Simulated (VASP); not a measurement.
# NbTe2 (P-3m1) in VASP: single point with r2SCAN

Aim: the single point of NbTe2 with r2SCAN.

Program: VASP 6.6.1. These are calculated values, not measurements. Logs are shortened: lines on timing, memory, paths and dates and some standing lists are left out, and cuts for length are marked.

## (1) The cell of the first run

Symmetry: P-3m1, No. 164, trigonal system. The conventional cell has a = 3.720 Å, b = 3.720 Å, c = 7.148 Å, α = 90.00°, β = 90.00°, γ = 120.00°. Nb (site symmetry -3m) has 6 Te at 2.81 Å within 3.7 Å. Within 3.7 Å of Te (site symmetry 3m) lie 3 Nb at 2.81 Å.

## (2) Single point, r2SCAN, collinear spin, ferromagnetic start

The input, POSCAR:

```
NbTe2
1.0
    3.7204640793      0.0000000000      0.0000000000
   -1.8602320397      3.2220164065      0.0000000000
    0.0000000000      0.0000000000      7.1482664684
Nb Te
1 2
Direct
    0.0000000000      0.0000000000      0.0000000000
    0.6666666700      0.3333333300      0.7456322300
    0.3333333300      0.6666666700      0.2543677700
```

The input, INCAR.step1:

```
ALGO = Normal
EDIFF = 1E-4
ENCUT = 520
GGA = PE
ISMEAR = 0
ISPIN = 2
LASPH = T
LCHARG = F
LMAXMIX = 4
LREAL = F
LWAVE = T
MAGMOM = -1 0 0
NBANDS = 24
NELM = 150
PREC = Accurate
SIGMA = 0.1
```

The input, INCAR.step2:

```
ALGO = Normal
EDIFF = 1E-6
ENCUT = 520
ISIF = 2
ISMEAR = 0
ISPIN = 2
ISTART = 1
LASPH = T
LCHARG = F
LMAXMIX = 4
LMIXTAU = T
LORBIT = 11
LREAL = F
LWAVE = F
MAGMOM = -1 0 0
METAGGA = R2SCAN
NBANDS = 24
NELM = 150
PREC = Accurate
SIGMA = 0.1
```

The input, KPOINTS:

```
k-points
0
Gamma
  6 6 4
```

Potentials or basis: VASP PAW PBE potentials, release 64 (Nb_sv, Te).

Command:

```console
$ cat potpaw_PBE.64/Nb_sv/POTCAR potpaw_PBE.64/Te/POTCAR > POTCAR
$ cp INCAR.step1 INCAR
$ mpirun -np 1 vasp_std > vasp.out
$ cp INCAR.step2 INCAR
$ mpirun -np 1 vasp_std > vasp.out
```

OUTCAR:

```text
EDIFF = 1E-6
   ENCUT = 520
   ISIF = 2
   ISMEAR = 0
   ISPIN = 2
   ISTART = 1
   LASPH = T
   LORBIT = 11
   LREAL = F
   METAGGA = R2SCAN
   NELM = 150
   PREC = Accurate

 ion  position               nearest neighbor table
   1  0.000  0.000  0.000-   2 2.81   3 2.81   3 2.81   2 2.81   2 2.81   3 2.81
   2  0.667  0.333  0.746-   1 2.81   1 2.81   1 2.81
   3  0.333  0.667  0.254-   1 2.81   1 2.81   1 2.81

  LATTYP: Found a hexagonal cell.
 ALAT       =     3.7204640793
 C/A-ratio  =     1.9213373160

  Lattice vectors:

 A1 = (   3.7204640793,   0.0000000000,   0.0000000000)
 A2 = (  -1.8602320397,   3.2220164065,   0.0000000000)
 A3 = (   0.0000000000,   0.0000000000,   7.1482664684)

Analysis of symmetry for initial positions (statically):
=====================================================================
 Subroutine PRICEL returns:
 Original cell was already a primitive cell.

 Routine SETGRP: Setting up the symmetry group for a
 hexagonal supercell.

 Subroutine GETGRP returns: Found 12 space group operations
 (whereof 12 operations were pure point group operations)
 out of a pool of 24 trial point group operations.

The static configuration has the point symmetry D_3d.

Analysis of symmetry for dynamics (positions and initial velocities):
=====================================================================
 Subroutine PRICEL returns:
 Original cell was already a primitive cell.

 Routine SETGRP: Setting up the symmetry group for a
 hexagonal supercell.

 Subroutine GETGRP returns: Found 12 space group operations
 (whereof 12 operations were pure point group operations)
 out of a pool of 24 trial point group operations.

The dynamic configuration has the point symmetry D_3d.

Analysis of structural, dynamic, and magnetic symmetry:
=====================================================================
 Subroutine PRICEL returns:
 Original cell was already a primitive cell.

 Routine SETGRP: Setting up the symmetry group for a
 hexagonal supercell.

 Subroutine GETGRP returns: Found 12 space group operations
 (whereof 12 operations were pure point group operations)
 out of a pool of 24 trial point group operations.

The overall configuration has the point symmetry D_3d.

 Subroutine INISYM returns: Found 12 space group operations
 (whereof 12 operations are pure point group operations),
 and found     1 'primitive' translations

----------------------------------------------------------------------------------------

                                     Primitive cell

  volume of cell :      85.6891

  direct lattice vectors                    reciprocal lattice vectors
     3.720464079  0.000000000  0.000000000     0.268783673  0.155182326  0.000000000
    -1.860232040  3.222016406  0.000000000     0.000000000  0.310364652  0.000000000
     0.000000000  0.000000000  7.148266468     0.000000000  0.000000000  0.139894057

  length of vectors
     3.720464079  3.720464079  7.148266468     0.310364652  0.310364652  0.139894057

  position of ions in fractional coordinates (direct lattice)
     0.000000000  0.000000000  0.000000000
     0.666666670  0.333333330  0.745632230
     0.333333330  0.666666670  0.254367770

  ion indices of the primitive-cell ions
   primitive index   ion index
                 1           1
                 2           2
                 3           3

----------------------------------------------------------------------------------------

 KPOINTS: k-points

Automatic generation of k-mesh.
 Grid dimensions read from file:
 generate k-points for:    6    6    4

 Generating k-lattice:

  Cartesian coordinates                     Fractional coordinates (reciprocal lattice)
     0.044797279  0.025863721  0.000000000     0.166666667  0.000000000  0.000000000
     0.000000000  0.051727442  0.000000000     0.000000000  0.166666667  0.000000000
     0.000000000  0.000000000  0.034973514     0.000000000  0.000000000  0.250000000

  Length of vectors
     0.051727442  0.051727442  0.034973514

  Shift w.r.t. Gamma in fractional coordinates (k-lattice)
     0.000000000  0.000000000  0.000000000

 Subroutine IBZKPT returns following result:
 ===========================================

 Found     24 irreducible k-points:

 Following reciprocal coordinates:
            Coordinates               Weight
  0.000000  0.000000  0.000000      1.000000
  0.166667  0.000000  0.000000      6.000000
  0.333333  0.000000  0.000000      6.000000
  0.500000  0.000000  0.000000      3.000000
  0.166667  0.166667  0.000000      6.000000
  0.333333  0.166667  0.000000     12.000000
[... 16 lines left out ...]
  0.333333  0.166667  0.500000     12.000000
  0.333333  0.333333  0.500000      2.000000
   k-points           NKPTS =     24   k-points in BZ     NKDIM =     24   number of bands    NBANDS=     24
   number of dos      NEDOS =    301   number of ions     NIONS =      3
   total plane-waves  NPLWV =  42336
   dimension x,y,z NGX =    28 NGY =   28 NGZ =   54
   dimension x,y,z NGXF=    56 NGYF=   56 NGZF=  108
   ions per type =               1   2
   NGX,Y,Z   is equivalent  to a cutoff of  12.51, 12.51, 12.56 a.u.
   NGXF,Y,Z  is equivalent  to a cutoff of  25.02, 25.02, 25.12 a.u.
 SYSTEM =  unknown system
   PREC   = accura    normal or accurate (medium, high low for compatibility)
   ISTART =      1    job   : 0-new  1-cont  2-samecut
   ICHARG =      0    charge: 1-file 2-atom 10-const
   ISPIN  =      2    spin polarized calculation?
   LNONCOLLINEAR =      F non collinear calculations
   LSORBIT =      F    spin-orbit coupling
   LASPH  =      T    aspherical Exc in radial PAW
   ENCUT  =  520.0 eV  38.22 Ry    6.18 a.u.   6.92  6.92 13.29*2*pi/ulx,y,z
   NELM   =    150;   NELMIN=  2; NELMDL=  0     # of ELM steps
   EDIFF  = 0.1E-05   stopping-criterion for ELM
   LREAL  =      F    real-space projection
   EDIFFG = 0.1E-04   stopping-criterion for IOM
   NSW    =      0    number of steps for IOM
   IBRION =     -1    ionic relax: 0-MD 1-quasi-New 2-CG
   NFREE  =      0    steps in history (QN), initial steepest desc. (CG)
   ISIF   =      2    stress and relaxation
   ISYM   =      2    0-nonsym 1-usesym 2-fastsym
   POTIM  = 0.5000    time-step for ionic-motion
   TEBEG  =    0.0;   TEEND  =   0.0 temperature during run
   PSTRESS=    0.0 pullay stress
   NELECT =      25.0000    total number of electrons
   NUPDOWN=      -1.0000    fix difference up-down
   EMIN   =  10.00;   EMAX   =-10.00  energy-range for DOS
   EFERMI =   0.00;   METHOD = LEGACY
   ISMEAR =     0;   SIGMA  =   0.10  broadening in eV -4-tet -1-fermi 0-gaus
   EFERMI_NEDOS =   21; number of points for ismear=-14 and -15
   IALGO  =     38    algorithm
   IMIX   =      4    mixing-type and parameters
     AMIX     =   0.40;   BMIX     =  1.00
     AMIX_MAG =   1.60;   BMIX_MAG =  1.00
  volume/ion in A,a.u.               =      28.56       192.75
  Fermi-wavevector in a.u.,A,eV,Ry     =   1.085791  2.051848 16.040486  1.178942
  Thomas-Fermi vector in A             =   2.221913
   LORBIT       =     11    0 simple, 1 ext, 2 COOP (PROOUT), +10 PAW based schemes
   METAGGA = R2SCAN    functional components
   LHFCALC =     F    Hartree Fock is set to
   AEXX    =    0.0000 exact exchange contribution
   IVDW    =     0    specifies the selected vdW correction
   LEPSILON=     F    determine dielectric tensor
   LRPA    =     F    only Hartree local field effects (RPA)
 spin polarized calculation
 Gauss-broadening in eV      SIGMA  =   0.10
  energy-cutoff  :      520.00
  volume of cell :       85.69
 maximum number of plane-waves:      2319
   NGX = 13   NGY = 13   NGZ = 27

 number of electron      24.9999999 magnetization      -0.5060508

 Free energy of the ion-electron system (eV)
  ---------------------------------------------------
  ext. energy  EPLUGINS =         0.00000000
  ---------------------------------------------------
  free energy    TOTEN  =       -77.22116658 eV

  energy without entropy =      -77.21783036  energy(sigma->0) =      -77.21949847

 E-fermi :   7.1041     XC(G=0): -10.3073

 val. band max:        7.0802936977   @ k =   0.0000   0.0000   0.2500
 cond. band min:       7.2238335483   @ k =   0.1667   0.0000   0.2500
 fundamental gap:      0.1435398505
 Fermi energy:         7.1040525380

 spin component 1

 k-point     1 :       0.0000    0.0000    0.0000
  band No.  band energies     occupation
      1     -50.1646      1.00000
      2     -25.4739      1.00000
      3     -25.4739      1.00000
      4     -25.4332      1.00000
      5      -6.0538      1.00000
      6      -4.8683      1.00000
[... 16 lines left out ...]
     23      17.3015      0.00000
     24      18.3531      0.00000
[... 597 lines left out ...]
      1     -50.1546      1.00000
      2     -25.5605      1.00000
      3     -25.5605      1.00000
      4     -25.3984      1.00000
      5      -4.0093      1.00000
      6      -4.0093      1.00000
[... 16 lines left out ...]
     23      17.9169      0.00000
     24      17.9169      0.00000
 Fermi energy:         7.1040525380

 spin component 2

 k-point     1 :       0.0000    0.0000    0.0000
  band No.  band energies     occupation
      1     -50.5180      1.00000
      2     -25.8797      1.00000
      3     -25.8797      1.00000
      4     -25.8659      1.00000
      5      -6.0420      1.00000
      6      -4.8221      1.00000
[... 16 lines left out ...]
     23      17.1768      0.00000
     24      18.3239      0.00000
[... 598 lines left out ...]
      2     -25.9667      1.00000
      3     -25.9667      1.00000
      4     -25.8324      1.00000
      5      -3.9687      1.00000
      6      -3.9687      1.00000
[... 16 lines left out ...]
     23      17.9019      0.00000
     24      17.9019      0.00000

------------------------ aborting loop because EDIFF is reached ----------------------------------------

  FORCE on cell =-STRESS in cart. coord.  units (eV):
  Direction    XX          YY          ZZ          XY          YZ          ZX
  --------------------------------------------------------------------------------------
  -------------------------------------------------------------------------------------
  Total       -0.2107814     -0.2107814     -0.2383220      0.0000000      0.0000000      0.0000000
  in kB       -3.9410983     -3.9410983     -4.4560406      0.0000000      0.0000000      0.0000000
  external PRESSURE =      -4.1127457 kB  Pullay stress =       0.0000000 kB

 VOLUME and BASIS-vectors are now :
 -----------------------------------------------------------------------------
  energy-cutoff  :      520.00
  volume of cell :       85.69
      direct lattice vectors                 reciprocal lattice vectors
     3.720464079  0.000000000  0.000000000     0.268783673  0.155182326  0.000000000
    -1.860232040  3.222016406  0.000000000     0.000000000  0.310364652  0.000000000
     0.000000000  0.000000000  7.148266468     0.000000000  0.000000000  0.139894057

 POSITION                                       TOTAL-FORCE (eV/Angst)
 -----------------------------------------------------------------------------------
      0.00000      0.00000      0.00000         0.000000      0.000000      0.000000
      1.86023      1.07401      5.32998         0.000000      0.000000      0.056824
     -0.00000      2.14801      1.81829        -0.000000     -0.000000     -0.056824
 -----------------------------------------------------------------------------------
    total drift:                                0.000000      0.000000     -0.000000

  FREE ENERGIE OF THE ION-ELECTRON SYSTEM (eV)
  ---------------------------------------------------
  free  energy   TOTEN  =       -77.2211665752 eV

  energy  without entropy=      -77.2178303582  energy(sigma->0) =      -77.21949847

 total charge

# of ion       s       p       d       tot
------------------------------------------
    1        2.146   5.998   2.382  10.526
    2        1.389   2.022   0.050   3.462
    3        1.389   2.022   0.050   3.462
--------------------------------------------------
tot          4.924  10.043   2.483  17.450

 magnetization (x)

# of ion       s       p       d       tot
------------------------------------------
    1       -0.007  -0.004  -0.405  -0.416
    2        0.000   0.028  -0.004   0.025
    3        0.000   0.028  -0.004   0.025
--------------------------------------------------
tot         -0.006   0.052  -0.413  -0.367
```

Run time: 11 min. Hardware: 1 thread of Intel Xeon 6975P-C, shared host; peak memory 0.29 GiB.

What came out:

```
Free energy                                           : -77.2212 eV
Pressure                                              : -0.4 GPa
Largest force                                         : 0.057 eV/Å
Net moment                                            : -0.51 μB per cell
Site moments                                          : Nb -0.42; Te +0.03 μB
Valence electrons inside the program's atomic spheres : Nb 10.53; Te 3.46
```

Forces in eV/Å, atoms in the order of the input:
```
Nb   0.000  0.000  0.000
Te   0.000  0.000  0.057
Te   0.000  0.000 -0.057
```

Levels at points of the mesh, in eV from the Fermi level:
Spin up:
| k point | band 9 | band 10 | band 11 | band 12 | band 13 | band 14 | band 15 | band 16 |
| --- | --- | --- | --- | --- | --- | --- | --- | --- |
| (0.00, 0.00, 0.00) | -2.40 | -0.92 | -0.20 | 0.24 | 0.24 | 0.78 | 0.78 | 3.57 |
| (0.50, 0.00, 0.00) | -3.36 | -2.81 | -2.67 | -1.14 | -0.59 | 1.67 | 2.18 | 3.08 |
| (0.00, 0.00, 0.50) | -2.37 | -2.37 | 0.23 | 0.23 | 0.63 | 0.63 | 0.69 | 3.83 |
| (0.50, 0.00, 0.50) | -3.51 | -2.78 | -1.76 | -0.92 | -0.87 | 1.67 | 2.25 | 3.30 |
Spin down:
```csv
k point,band 10,band 11,band 12,band 13,band 14,band 15,band 16,band 17
"(0.00, 0.00, 0.00)",-0.90,-0.71,-0.37,-0.37,0.83,0.83,3.51,3.51
"(0.50, 0.00, 0.00)",-2.85,-2.79,-1.11,-1.05,1.10,1.62,2.90,3.68
"(0.00, 0.00, 0.50)",-2.50,-0.37,-0.37,0.18,0.69,0.69,3.78,3.78
"(0.50, 0.00, 0.50)",-2.89,-1.78,-1.42,-0.84,1.10,1.69,3.14,3.87
```

Caveat: the PAW data sets were made with another functional, which shifts forces and pressure a little; spin-orbit coupling is left out, which moves the levels of the heavy elements.
